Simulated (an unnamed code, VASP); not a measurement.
# Cross-check of EuS between VASP and the unnamed code

Aim: how closely do two programs agree when they are given the same cell, functional and k mesh? The cell is taken from a series of VASP runs on this material, whose earlier steps may have relaxed, scaled or displaced it; both programs get it as it stands.

Method: plane waves, with VASP 6.6.1 beside it; relaxation of cell and atoms at PBE and relaxation of cell and atoms at PBEsol, DFT+U, in the unnamed code.

## (1) The structure

Symmetry: Fm-3m, No. 225, cubic system. Conventional cell: a = 5.828 Å, b = 5.828 Å, c = 5.828 Å, α = 90.00°, β = 90.00°, γ = 90.00°. Eu has 6 S at 2.91 Å nearest. Nearest to S lie 6 Eu at 2.91 Å. Farther neighbours and most contacts between anions are not listed.

As a file:

```xyz
2
Lattice="0.0000 2.9141 2.9141 2.9141 0.0000 2.9141 2.9141 2.9141 0.0000" Properties=species:S:1:pos:R:3 pbc="T T T"
Eu    0.0000    0.0000    0.0000
S     2.9141    2.9141    2.9141
```

## (2) VASP: relaxation of cell and atoms, PBE

The relaxed volume is the usual yardstick between codes: its relative difference is about their pressure difference at one cell divided by the bulk modulus.

Lines of VASP's logs that name or quote its potential files are left out.

Input file INCAR:

```
SYSTEM = EuS
PREC = Accurate
ENCUT = 450
EDIFF = 1E-06
NELM = 150
ISMEAR = 1
SIGMA = 0.15
LREAL = .FALSE.
ALGO = Normal
GGA = PE
NBANDS = 18
ISPIN = 2
MAGMOM = 7 0
LMAXMIX = 6
AMIX = 0.2
BMIX = 1E-04
AMIX_MAG = 0.8
BMIX_MAG = 1E-04
LORBIT = 11
LWAVE = .FALSE.
LCHARG = .FALSE.
KPAR = 4
IBRION = 2
NSW = 50
ISIF = 3
EDIFFG = -0.006
```

Input file POSCAR:

```
EuS
1.0
    0.0000000000      2.9140673945      2.9140673945
    2.9140673945      0.0000000000      2.9140673945
    2.9140673945      2.9140673945      0.0000000000
Eu S
1 1
Direct
    0.0000000000      0.0000000000      0.0000000000
    0.5000000000      0.5000000000      0.5000000000
```

Input file KPOINTS:

```
Automatic mesh
0
Gamma
14 14 14
0 0 0
```

PAW data sets: Eu and S (PBE family, release 64).

Command:

```console
mpirun -np 4 vasp_std
```

Numbers of over 12 decimals in the logs are rounded to 6 here.

Log:

```text
[banner, memory and clock lines left out]
running    4 mpi-ranks, on    1 nodes
 distrk:  each k-point on    1 cores,    4 groups
 distr:  one band on    1 cores,    1 groups

 POSCAR found type information on POSCAR EuS
 POSCAR found :  2 types and       2 ions
 LDA part: xc-table for (Slater+PW92), standard interpolation
 POSCAR, INCAR and KPOINTS ok, starting setup
 FFT: planning ... GRIDC
 FFT: planning ... GRID_SOFT
 FFT: planning ... GRID
 WAVECAR not read
 entering main loop
       N       E                     dE             d eps       ncg     rms          rms(c)
DAV:   1     0.138898227295E+03    0.13890E+03   -0.83691E+03  9034   0.481E+03
DAV:   2     0.683312844132E+01   -0.13207E+03   -0.11913E+03  9686   0.323E+02
DAV:   3    -0.155687444495E+02   -0.22402E+02   -0.21865E+02 11136   0.141E+02
DAV:   4    -0.174381119637E+02   -0.18694E+01   -0.18605E+01 14124   0.310E+01
DAV:   5    -0.175447600448E+02   -0.10665E+00   -0.10643E+00 13790   0.789E+00    0.315E+01
DAV:   6    -0.199273671118E+02   -0.23826E+01   -0.92344E-01 11306   0.167E+01    0.183E+01
DAV:   7    -0.199034000900E+02    0.23967E-01   -0.11114E+00 11936   0.173E+01    0.136E+01
DAV:   8    -0.199028989351E+02    0.50115E-03   -0.12369E-01 13518   0.489E+00    0.108E+01
DAV:   9    -0.199149961747E+02   -0.12097E-01   -0.13555E-01 11200   0.424E+00    0.247E+00
DAV:  10    -0.199088971649E+02    0.60990E-02   -0.56049E-02 12680   0.369E+00    0.114E+00
DAV:  11    -0.199065390132E+02    0.23582E-02   -0.85298E-03 13190   0.136E+00    0.500E-01
DAV:  12    -0.199060319674E+02    0.50705E-03   -0.23817E-03 13280   0.380E-01    0.344E-01
DAV:  13    -0.199060701682E+02   -0.38201E-04   -0.46009E-04 14298   0.224E-01    0.231E-01
DAV:  14    -0.199060637918E+02    0.63763E-05   -0.22408E-04 13832   0.232E-01    0.841E-02
DAV:  15    -0.199060659328E+02   -0.21410E-05   -0.11416E-05 12096   0.505E-02    0.455E-02
DAV:  16    -0.199060668742E+02   -0.94141E-06   -0.47794E-06 12300   0.232E-02
   1 F= -.19906067E+02 E0= -.19916144E+02  d E =-.199061E+02  mag=     6.9688
[...]
2 F= -.19906117E+02 E0= -.19916128E+02  d E =-.502261E-04  mag=     6.9673
[...]
3 F= -.19906116E+02 E0= -.19916144E+02  d E =-.489147E-04  mag=     6.9676
 curvature:  -0.13 expect dE=-0.188E-04 dE for cont linesearch -0.188E-04
 ZBRENT: interpolating
 opt :   0.3395  next Energy=   -19.906084 (dE=-0.171E-04)
 bond charge predicted
       N       E                     dE             d eps       ncg     rms          rms(c)
DAV:   1    -0.199072029467E+02   -0.10862E-02   -0.83559E-03 10656   0.122E+00    0.530E-01
DAV:   2    -0.199061928208E+02    0.10101E-02   -0.11778E-02 10786   0.201E+00    0.354E-01
DAV:   3    -0.199061195953E+02    0.73225E-04   -0.85117E-04 11594   0.531E-01    0.877E-02
DAV:   4    -0.199061060916E+02    0.13504E-04   -0.89910E-05 13390   0.107E-01    0.561E-02
DAV:   5    -0.199061000780E+02    0.60136E-05   -0.15786E-05 12674   0.362E-02    0.486E-02
DAV:   6    -0.199060981023E+02    0.19757E-05   -0.27090E-06  9772   0.148E-02    0.340E-02
DAV:   7    -0.199060971060E+02    0.99638E-06   -0.66376E-06 11638   0.188E-02
   4 F= -.19906097E+02 E0= -.19916152E+02  d E =-.302317E-04  mag=     6.9685
 curvature:  -0.12 expect dE=-0.473E-07 dE for cont linesearch -0.473E-07
 trial: gam= 0.00000 g(F)=  0.211E-60 g(S)=  0.392E-06 ort =-0.628E-05 (trialstep = 0.868E+00)
 search vector abs. value=  0.392E-06
 reached required accuracy - stopping structural energy minimisation
```

Hardware: 4 MPI ranks of AMD EPYC 7R43 (Zen 3), shared host.

Parts of OUTCAR (step 2):

```text
ion  position               nearest neighbor table
   1  0.000  0.000  0.000-   2 2.91   2 2.91   2 2.91   2 2.91   2 2.91   2 2.91
   2  0.500  0.500  0.500-   1 2.91   1 2.91   1 2.91   1 2.91   1 2.91   1 2.91

  LATTYP: Found a face centered cubic cell.
 ALAT       =     5.8281347890

 Subroutine GETGRP returns: Found 48 space group operations
 (whereof 48 operations were pure point group operations)

The static configuration has the point symmetry O_h .

 Found    104 irreducible k-points:

   k-points           NKPTS =    104   k-points in BZ     NKDIM =    104   number of bands    NBANDS=     18

   dimension x,y,z NGX =    30 NGY =   30 NGZ =   30
   dimension x,y,z NGXF=    60 NGYF=   60 NGZF=   60

   ENCUT  =  450.0 eV  33.07 Ry    5.75 a.u.   7.13  7.13  7.13*2*pi/ulx,y,z

   NELECT =      23.0000    total number of electrons

 k-points in reciprocal lattice and weights: Automatic mesh
   0.00000000  0.00000000  0.00000000       0.000
   0.07142857  0.00000000  0.00000000       0.003
   0.14285714  0.00000000  0.00000000       0.003
   0.21428571  0.00000000  0.00000000       0.003
   0.28571429  0.00000000  0.00000000       0.003
   0.35714286  0.00000000  0.00000000       0.003
   0.42857143  0.00000000  0.00000000       0.003
   0.50000000  0.00000000  0.00000000       0.001
   0.07142857  0.07142857  0.00000000       0.002
[...]
-0.28571429  0.42857143  0.21428571       0.009
  -0.28571429  0.50000000  0.21428571       0.004

 average (electrostatic) potential at core
       1 -38.2221       2 -87.3195

 E-fermi :   4.6294

 spin component 1
 k-point     1 :       0.0000    0.0000    0.0000
  band No.  band energies     occupation
    ...
      8       1.8740      1.00000
      9       4.2822      1.00254
     10       4.4646      1.03259
     11       4.4646      1.03259
     12       4.4646      1.03259
     13       4.8282     -0.03410
     14       4.8282     -0.03410
     15       4.8282     -0.03410
     16       5.7035     -0.00000
     17       5.7035     -0.00000
    ...

 k-point     2 :       0.0714    0.0000    0.0000
  band No.  band energies     occupation
    ...
      8       1.7948      1.00000
      9       4.2772      1.00222
     10       4.4507      1.03528
     11       4.4507      1.03528
     12       4.4648      1.03250
     13       4.7203      0.07748
     14       4.7538      0.00292
     15       4.7538      0.00292
     16       5.7689     -0.00000
     17       5.8200     -0.00000
    ...

 k-point     3 :       0.1429    0.0000    0.0000
  band No.  band energies     occupation
    ...
     11       4.4181      1.03144
     12       4.4656      1.03224
     13       4.5848      0.73987
     14       4.6261      0.51861
     15       4.6261      0.51860
     16       5.8891     -0.00000
     17       6.1175     -0.00000
     18       6.1175     -0.00000

 k-point     4 :       0.2143    0.0000    0.0000
  band No.  band energies     occupation
    ...
     11       4.3819      1.02077
     12       4.4666      1.03187
     13       4.5060      0.99565
     14       4.5277      0.95191
     15       4.5277      0.95191
     16       6.0844     -0.00000
     17       6.5524     -0.00000
     18       6.5524     -0.00000

 k-point     5 :       0.2857    0.0000    0.0000
  band No.  band energies     occupation
    ...
     11       4.3513      1.01244
     12       4.4661      1.03207
     13       4.4661      1.03207
     14       4.4677      1.03143
     15       4.4697      1.03063
     16       6.3755     -0.00000
     17       7.0991     -0.00000
     18       7.0991     -0.00000

 k-point     6 :       0.3571    0.0000    0.0000
  band No.  band energies     occupation
    ...
     11       4.3293      1.00798
     12       4.4307      1.03411
     13       4.4307      1.03411
     14       4.4567      1.03455
     15       4.4688      1.03101
     16       6.7840     -0.00000
     17       7.7102      0.00000
     18       7.7102      0.00000

  Total        0.0023271      0.0023271      0.0023271     -0.0000000     -0.0000000     -0.0000000
  in kB        0.0754046      0.0754046      0.0754046     -0.0000000     -0.0000000     -0.0000000
  external PRESSURE =       0.0754046 kB  Pullay stress =       0.0000000 kB

  energy-cutoff  :      450.00
  volume of cell :       49.45
      direct lattice vectors                 reciprocal lattice vectors
     0.000000000  2.913177297  2.913177297    -0.171633907  0.171633907  0.171633907
     2.913177297  0.000000000  2.913177297     0.171633907 -0.171633907  0.171633907
     2.913177297  2.913177297 -0.000000000     0.171633907  0.171633907 -0.171633907

 POSITION                                       TOTAL-FORCE (eV/Angst)
 -----------------------------------------------------------------------------------
      0.00000      0.00000      0.00000        -0.000000      0.000000      0.000000
      2.91318      2.91318      2.91318         0.000000     -0.000000     -0.000000
 -----------------------------------------------------------------------------------
    total drift:                               -0.000000      0.000000      0.000000

  FREE ENERGIE OF THE ION-ELECTRON SYSTEM (eV)
  ---------------------------------------------------
  free  energy   TOTEN  =       -19.9060971060 eV

  energy  without entropy=      -19.9362613239  energy(sigma->0) =      -19.91615185

 reached required accuracy - stopping structural energy minimisation

 total charge
# of ion       s       p       d       f       tot
--------------------------------------------------
    1        2.030   5.758   0.350   6.630  14.768
    2        1.317   2.449   0.000   0.000   3.766
--------------------------------------------------
tot          3.347   8.207   0.350   6.630  18.535

 magnetization (x)
# of ion       s       p       d       f       tot
--------------------------------------------------
    1       -0.014  -0.112   0.104   6.593   6.570
    2       -0.008  -0.072   0.000   0.000  -0.080
--------------------------------------------------
tot         -0.022  -0.185   0.104   6.593   6.490

[... 6 further parts left out ...]
```

CONTCAR:

```
EuS
   1.00000000000000
     0.0000000000000000    2.9131772965393252    2.9131772965393252
     2.9131772965393252    0.0000000000000000    2.9131772965393252
     2.9131772965393252    2.9131772965393252   -0.0000000000000000
  Eu              S
     1     1
Direct
     0.0000000000000000    0.0000000000000000    0.0000000000000000
     0.5000000000000000    0.5000000000000000    0.5000000000000000
```

The cell holds one magnetic atom, so no antiferromagnetic order fits into it. Without U or exact exchange, f electrons of an open shell come out too delocalised. LASPH is off, so gradient terms of the non-spherical density inside the spheres are left out; for open d or f shells this can shift gaps and moments.

(Continued in part 2 of 2.)

[Lines on the potential files, build, host, timing and source positions are cut from VASP's logs without a mark.]

[Logs are printed without paths, hosts, clocks, repeated set-up lines and the standing remarks that a program may print on its own settings, such as how far it seeks lower states.]

[Hosts, paths, dates, database ids (printed as entryN), source tags and the programs' standing remarks are cut or masked in the printed files.]
